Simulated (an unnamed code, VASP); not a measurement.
# GaN in two plane-wave programs, part 2 of 2

One calculation is typed for both programs; each brings its own data sets and cutoff. How far apart do they land?  The cell comes out of the VASP series on this material, whose earlier steps may have relaxed, scaled or displaced it; both programs get it as it stands.

VASP 6.6.1 and the unnamed code.

So far. Step 3 (unnamed code: single point, PBEsol): The run ends at a pressure of -1.11 GPa. Step 5 (VASP: single point, PBEsol, spin-orbit coupling): The run ends at a pressure of -1.33 GPa.

### Step 6. The unnamed code: single point, PBEsol, spin-orbit coupling

Level of this step: the unnamed code beside VASP: Kohn-Sham DFT, plane waves, PBEsol, spin-orbit coupling (unnamed code).

The same cell, functional, mesh and smearing now go to the unnamed code, which takes its cutoff from its data sets.

The cell comes out of the VASP series on this material, whose earlier steps may have relaxed, scaled or displaced it; both programs get it as it stands.

File input.yaml:

```yaml
crystal:
  lattice:
    - [0.0, 2.253501, 2.253501]
    - [2.253501, 0.0, 2.253501]
    - [2.253501, 2.253501, 0.0]
  atoms:
    - { symbol: Ga, position: [0.0, 0.0, 0.0] }
    - { symbol: "N", position: [0.25, 0.25, 0.25] }
hamiltonian:
  xc: pbesol
  pseudopotentials: { kind: paw_fr }
magnetization:
  noncollinear: true
  spin_orbit: true
kpoints:
  mp_grid: { grid: [10, 10, 10] }
scf:
  occupations: { method: gaussian, width: 0.02 }
  n_extra_bands: 8
output:
  forces: true
  stress: true
  eigenvalues: true
  write_density: true
  write_potential: true
  elf: true
  volumetric_format: npy
```

Command:

```console
dft run input.yaml --threads 2 --pin off --max-ram 4608MiB --backend cpu --events-out ev --progress --plain --runs-dir out
```

Numbers of over 12 decimals in the logs are rounded to 6 here.

Output:

```text
[...]
non-collinear run that drives no moment, with spin-orbit: no starting moment large enough to seed its density (crystal.atoms[].spin), no starting occupations that ask for one, no magnetisation constraint and no magnetic field, so the semilocal B_xc is pinned to zero
Crystal: 2 atoms, lattice volume = 22.888 Å³
[...]
k-point 1: bands = [... 14 lower, 9.3967, 9.3967, 9.4036, 9.4104, 12.0395, 12.0395, 19.1767, 19.1767, ... 4 higher]
  k-point 2: bands = [... 14 lower, 9.1281, 9.1281, 9.1384, 9.1491, 13.1108, 13.1108, 18.4224, 18.4224, ... 4 higher]
  k-point 46: bands = [... 14 lower, 5.8344, 5.8644, 5.9035, 5.9250, 15.2255, 15.2302, 17.6539, 17.6618, ... 4 higher]
[key lines of the parts left out:]
SCF converged after 7 iterations
Magnetization: |M| = 0.0000 μB,  M = (+0.0000, +0.0000, +0.0000) μB
Free energy (F): -4122.911011 eV
Fermi energy:    10.343725 eV
P = ⅓ Tr σ = -1.1304 GPa (-11.304 kbar)
```

Wall time 2.9 s (2 threads of AMD EPYC 9R14 (Zen 4), shared host); peak memory 0.47 GiB.

The run ends at a pressure of -1.13 GPa.

### Step 7. Differences

What differs besides the data sets and the points named for the pairs above, as far as they apply: spin-orbit coupling enters by fully relativistic files in the unnamed code and inside the spheres in VASP. Total energies have different zeros and are not compared.

Compared:

```tsv
quantity	unnamed code	VASP	difference
pressure (GPa)	-1.13	-1.33	+0.20
gap on the k mesh (eV)	1.661	1.680	-0.019
```

The unnamed code's pressure holds a Pulay correction of 0.52 GPa; VASP's holds none.

### Step 8. VASP: band structure, PBEsol

Levels along a path test the potential and the projectors away from the mesh points. The cell compared in this pair holds 23.23 Å³, against 22.89 Å³ for the pair before.

File INCAR:

```
SYSTEM = GaN
PREC = Accurate
ENCUT = 520
EDIFF = 1E-06
NELM = 100
ISMEAR = 0
SIGMA = 0.02
LREAL = .FALSE.
ALGO = Normal
GGA = PS
NBANDS = 21
LORBIT = 11
LWAVE = .FALSE.
LCHARG = .FALSE.
KPAR = 4
ISIF = 2
```

File POSCAR:

```
GaN
1.0
    0.0000000000      2.2647685050      2.2647685050
    2.2647685050      0.0000000000      2.2647685050
    2.2647685050      2.2647685050      0.0000000000
Ga N
1 1
Direct
    0.0000000000      0.0000000000      0.0000000000
    0.2500000000      0.2500000000      0.2500000000
```

File KPOINTS:

```
Automatic mesh
0
Gamma
10 10 10
0 0 0
```

File KPOINTS_OPT:

```
Line mode
16
Line-mode
Reciprocal
  0.00000000   0.00000000   0.00000000 GAMMA
  0.50000000   0.00000000   0.50000000 X

  0.50000000   0.00000000   0.50000000 X
  0.50000000   0.25000000   0.75000000 W

  0.50000000   0.25000000   0.75000000 W
  0.37500000   0.37500000   0.75000000 K

  0.37500000   0.37500000   0.75000000 K
  0.00000000   0.00000000   0.00000000 GAMMA

  0.00000000   0.00000000   0.00000000 GAMMA
  0.50000000   0.50000000   0.50000000 L

  0.50000000   0.50000000   0.50000000 L
  0.62500000   0.25000000   0.62500000 U

  0.62500000   0.25000000   0.62500000 U
  0.50000000   0.25000000   0.75000000 W

  0.50000000   0.25000000   0.75000000 W
  0.50000000   0.50000000   0.50000000 L

  0.50000000   0.50000000   0.50000000 L
  0.37500000   0.37500000   0.75000000 K

  0.62500000   0.25000000   0.62500000 U
  0.50000000   0.00000000   0.50000000 X
```

The projector-augmented-wave data sets are Ga_d and N (PBE family, release 64).

Command:

```console
mpirun -np 4 vasp_std
```

Output:

```text
[... set-up lines as in an earlier step ...]
 entering main loop
       N       E                     dE             d eps       ncg     rms          rms(c)
DAV:   1     0.103750374684E+03    0.10375E+03   -0.84305E+03  2411   0.154E+03
DAV:   2    -0.533133078474E+01   -0.10908E+03   -0.98592E+02  2040   0.331E+02
DAV:   3    -0.147691407307E+02   -0.94378E+01   -0.93366E+01  2272   0.699E+01
DAV:   4    -0.148966403116E+02   -0.12750E+00   -0.12745E+00  2244   0.866E+00
[...]
DAV:  10    -0.131180915922E+02   -0.23647E-03   -0.13053E-03  2239   0.257E-01    0.221E-01
DAV:  11    -0.131180456535E+02    0.45939E-04   -0.38198E-05  2606   0.617E-02    0.491E-02
DAV:  12    -0.131180450517E+02    0.60183E-06   -0.59314E-06  2325   0.192E-02
   1 F= -.13118045E+02 E0= -.13118045E+02  d E =-.482401E-54
 Start KPOINTS_OPT (optional k-point list driver)
k-point batch [1-47\160]
       N       E                     dE             ncg
DAV:   1     0.132789095130E+04   -0.30871E+05     2388
DAV:   2    -0.374320286290E+04   -0.50711E+04     2049
DAV:   3    -0.419022679509E+04   -0.44702E+03     2325
DAV:   4    -0.419639069498E+04   -0.61639E+01     2305
DAV:   5    -0.419643768217E+04   -0.46987E-01     2263
DAV:   6    -0.419643879999E+04   -0.11178E-02     2466
DAV:   7    -0.419643883330E+04   -0.33309E-04     2358
DAV:   8    -0.419643883420E+04   -0.89276E-06     1829
[...]
k-point batch [142-160\160]
       N       E                     dE             ncg
DAV:   1     0.224539339457E+05   -0.15163E+05      990
DAV:   2     0.203847883313E+05   -0.20691E+04      826
DAV:   3     0.202078933626E+05   -0.17689E+03      975
DAV:   4     0.202054296314E+05   -0.24637E+01      976
DAV:   5     0.202054109836E+05   -0.18648E-01      948
DAV:   6     0.202054105434E+05   -0.44024E-03     1037
DAV:   7     0.202054105312E+05   -0.12248E-04      928
DAV:   8     0.202054105308E+05   -0.35406E-06      765
```

From OUTCAR (step 8):

```text
  Total       -0.6084676     -0.6084676     -0.6084676      0.0000000      0.0000000     -0.0000000
  in kB      -41.9610719    -41.9610719    -41.9610719      0.0000000      0.0000000     -0.0000000
  external PRESSURE =     -41.9610719 kB  Pullay stress =       0.0000000 kB

 POSITION                                       TOTAL-FORCE (eV/Angst)
 -----------------------------------------------------------------------------------
      0.00000      0.00000      0.00000        -0.000000      0.000000     -0.000000
      1.13238      1.13238      1.13238         0.000000     -0.000000      0.000000
 -----------------------------------------------------------------------------------
    total drift:                                0.000001      0.000001      0.000001

  FREE ENERGIE OF THE ION-ELECTRON SYSTEM (eV)
  ---------------------------------------------------
  free  energy   TOTEN  =       -13.1180450517 eV

  energy  without entropy=      -13.1180450517  energy(sigma->0) =      -13.11804505

[... 3 further parts left out ...]
[key lines of the parts left out:]
E-fermi :   5.1989
```

The run ends at a pressure of -4.20 GPa.

### Step 9. The unnamed code: band structure, PBEsol

The same cell, functional, mesh and smearing now go to the unnamed code, which takes its cutoff from its data sets.

The cell comes out of the VASP series on this material, whose earlier steps may have relaxed, scaled or displaced it; both programs get it as it stands.

File input.yaml:

```yaml
crystal:
  lattice:
    - [0.0, 2.264768505, 2.264768505]
    - [2.264768505, 0.0, 2.264768505]
    - [2.264768505, 2.264768505, 0.0]
  atoms:
    - { symbol: Ga, position: [0.0, 0.0, 0.0] }
    - { symbol: "N", position: [0.25, 0.25, 0.25] }
hamiltonian:
  xc: pbesol
  pseudopotentials: { kind: paw }
kpoints:
  mp_grid: { grid: [10, 10, 10] }
  band_path:
    path:
      - [0.0, 0.0, 0.0]
      - [0.16667, 0.0, 0.16667]
      - [0.33333, 0.0, 0.33333]
      - [0.5, 0.0, 0.5]
      - [0.5, 0.08333, 0.58333]
      - [0.5, 0.18333, 0.68333]
      - [0.5, 0.25, 0.75]
      - [0.45, 0.3, 0.75]
      - [0.40833, 0.34167, 0.75]
      - [0.35, 0.35, 0.7]
      - [0.225, 0.225, 0.45]
      - [0.075, 0.075, 0.15]
      - [0.03333, 0.03333, 0.03333]
      - [0.23333, 0.23333, 0.23333]
      - [0.4, 0.4, 0.4]
      - [0.51667, 0.46667, 0.51667]
      - [0.55833, 0.38333, 0.55833]
      - [0.60833, 0.28333, 0.60833]
      - [0.60833, 0.25, 0.64167]
      - [0.55833, 0.25, 0.69167]
      - [0.51667, 0.25, 0.73333]
      - [0.5, 0.3, 0.7]
      - [0.5, 0.38333, 0.61667]
      - [0.5, 0.48333, 0.51667]
      - [0.475, 0.475, 0.55]
      - [0.425, 0.425, 0.65]
      - [0.38333, 0.38333, 0.73333]
      - [0.59167, 0.18333, 0.59167]
      - [0.55, 0.1, 0.55]
      - [0.5, 0.0, 0.5]
    npoints: 1
scf:
  occupations: { method: gaussian, width: 0.02 }
  n_extra_bands: 7
output:
  forces: true
  stress: true
  eigenvalues: true
```

Command:

```console
dft run input.yaml --threads 2 --pin off --max-ram 4608MiB --backend cpu --events-out ev --progress --plain --runs-dir out
```

Output:

```text
[...]
Crystal: 2 atoms, lattice volume = 23.233 Å³
Basis set: ecut = 420 eV, 459 PW (Γ), exchange–correlation on 48×48×48 points (8 copies of the dense FFT grid, shifted against one another)
Bands: 16, of which v1, the nominal top of the filled ones, is band 9 counted from 1 (8 counted from 0)
Symmetry: 24 space group operations
[...]
k-points: 47 of 1000 (time reversal used)
[...]
k-point 0: bands = [... 5 lower, -3.8772, 9.2837, 9.2837, 9.2837, 10.8533, 19.3929, 19.3929, 19.3929, ... 3 higher]
  k-point 1: bands = [... 5 lower, -3.8785, 8.1637, 9.1780, 9.1780, 11.7309, 18.8908, 19.5545, 19.5545, ... 3 higher]
  k-point 2: bands = [... 5 lower, -3.8774, 6.3622, 8.9176, 8.9176, 12.7986, 18.1147, 19.8150, 19.8150, ... 3 higher]
  k-point 46: bands = [... 5 lower, -1.9043, 3.5414, 5.7086, 5.7408, 14.9745, 17.2934, 19.7844, 20.2336, ... 3 higher]
[key lines of the parts left out:]
SCF converged after 6 iterations
Free energy (F): -4122.829336 eV
Fermi energy:    10.068680 eV
P = ⅓ Tr σ = -3.7606 GPa (-37.606 kbar)
```

Run time: 0.85 s. Hardware: 2 threads; peak memory 0.36 GiB.

### Step 10. Comparison

Both answers:

```tsv
quantity	unnamed code	VASP	difference
pressure (GPa)	-3.76	-4.20	+0.44
gap over the path points (eV)	1.570	1.588	-0.019
```

Levels at points of the path, from each program's valence-band top (eV; 3 filled, then empty):

```tsv
k (reciprocal lattice)	unnamed code	VASP
0.000 0.000 0.000	0.00 0.00 0.00 1.57 10.11	0.00 0.00 0.00 1.59 10.11
0.167 0.000 0.167	-2.16 -0.79 -0.79 3.72 8.26	-2.15 -0.79 -0.79 3.73 8.26
0.333 0.000 0.333	-4.67 -2.10 -2.10 4.10 6.79	-4.66 -2.10 -2.10 4.11 6.79
0.500 0.000 0.500	-6.12 -2.68 -2.68 3.22 6.47	-6.12 -2.68 -2.68 3.22 6.48
0.500 0.083 0.583	-6.03 -2.95 -2.92 3.81 6.87	-6.03 -2.95 -2.92 3.82 6.88
0.500 0.183 0.683	-5.78 -3.50 -3.48 5.44 7.88	-5.78 -3.50 -3.49 5.45 7.88
0.500 0.250 0.750	-5.69 -3.68 -3.62 6.08 8.20	-5.69 -3.68 -3.62 6.09 8.21
0.450 0.300 0.750	-5.76 -4.02 -2.96 5.68 7.94	-5.76 -4.02 -2.97 5.69 7.95
0.408 0.342 0.750	-5.83 -4.19 -2.35 5.07 7.73	-5.83 -4.19 -2.35 5.07 7.74
0.350 0.350 0.700	-5.84 -4.33 -1.95 5.28 7.74	-5.84 -4.33 -1.95 5.29 7.75
```

Among the levels compared (up to four filled and three empty ones at each point), filled levels agree within 6 meV and empty ones within 19 meV. The unnamed code's pressure holds a Pulay correction of 0.51 GPa; VASP's holds none.

### Step 11. What came out

* difference in gap on the k mesh (single point, PBEsol): -0.019 eV
* difference in gap on the k mesh (single point, PBEsol, spin-orbit coupling): -0.019 eV
* difference in gap over the path points (band structure, PBEsol): -0.019 eV

In words: The difference in gap on the k mesh is -0.019 eV (single point, PBEsol), within the 0.08 eV picked in this series as the mark of a large difference. 2 further runs on this material are not shown. How closely two codes agree says nothing of how well the functional describes the real material.

[Lines on the potential files, build, host, timing and source positions are cut from VASP's logs without a mark.]

[Logs are printed without paths, hosts, clocks, repeated set-up lines and the standing remarks that a program may print on its own settings, such as how far it seeks lower states.]

[Hosts, paths, dates, database ids (printed as entryN), source tags and the programs' standing remarks are cut or masked in the printed files.]
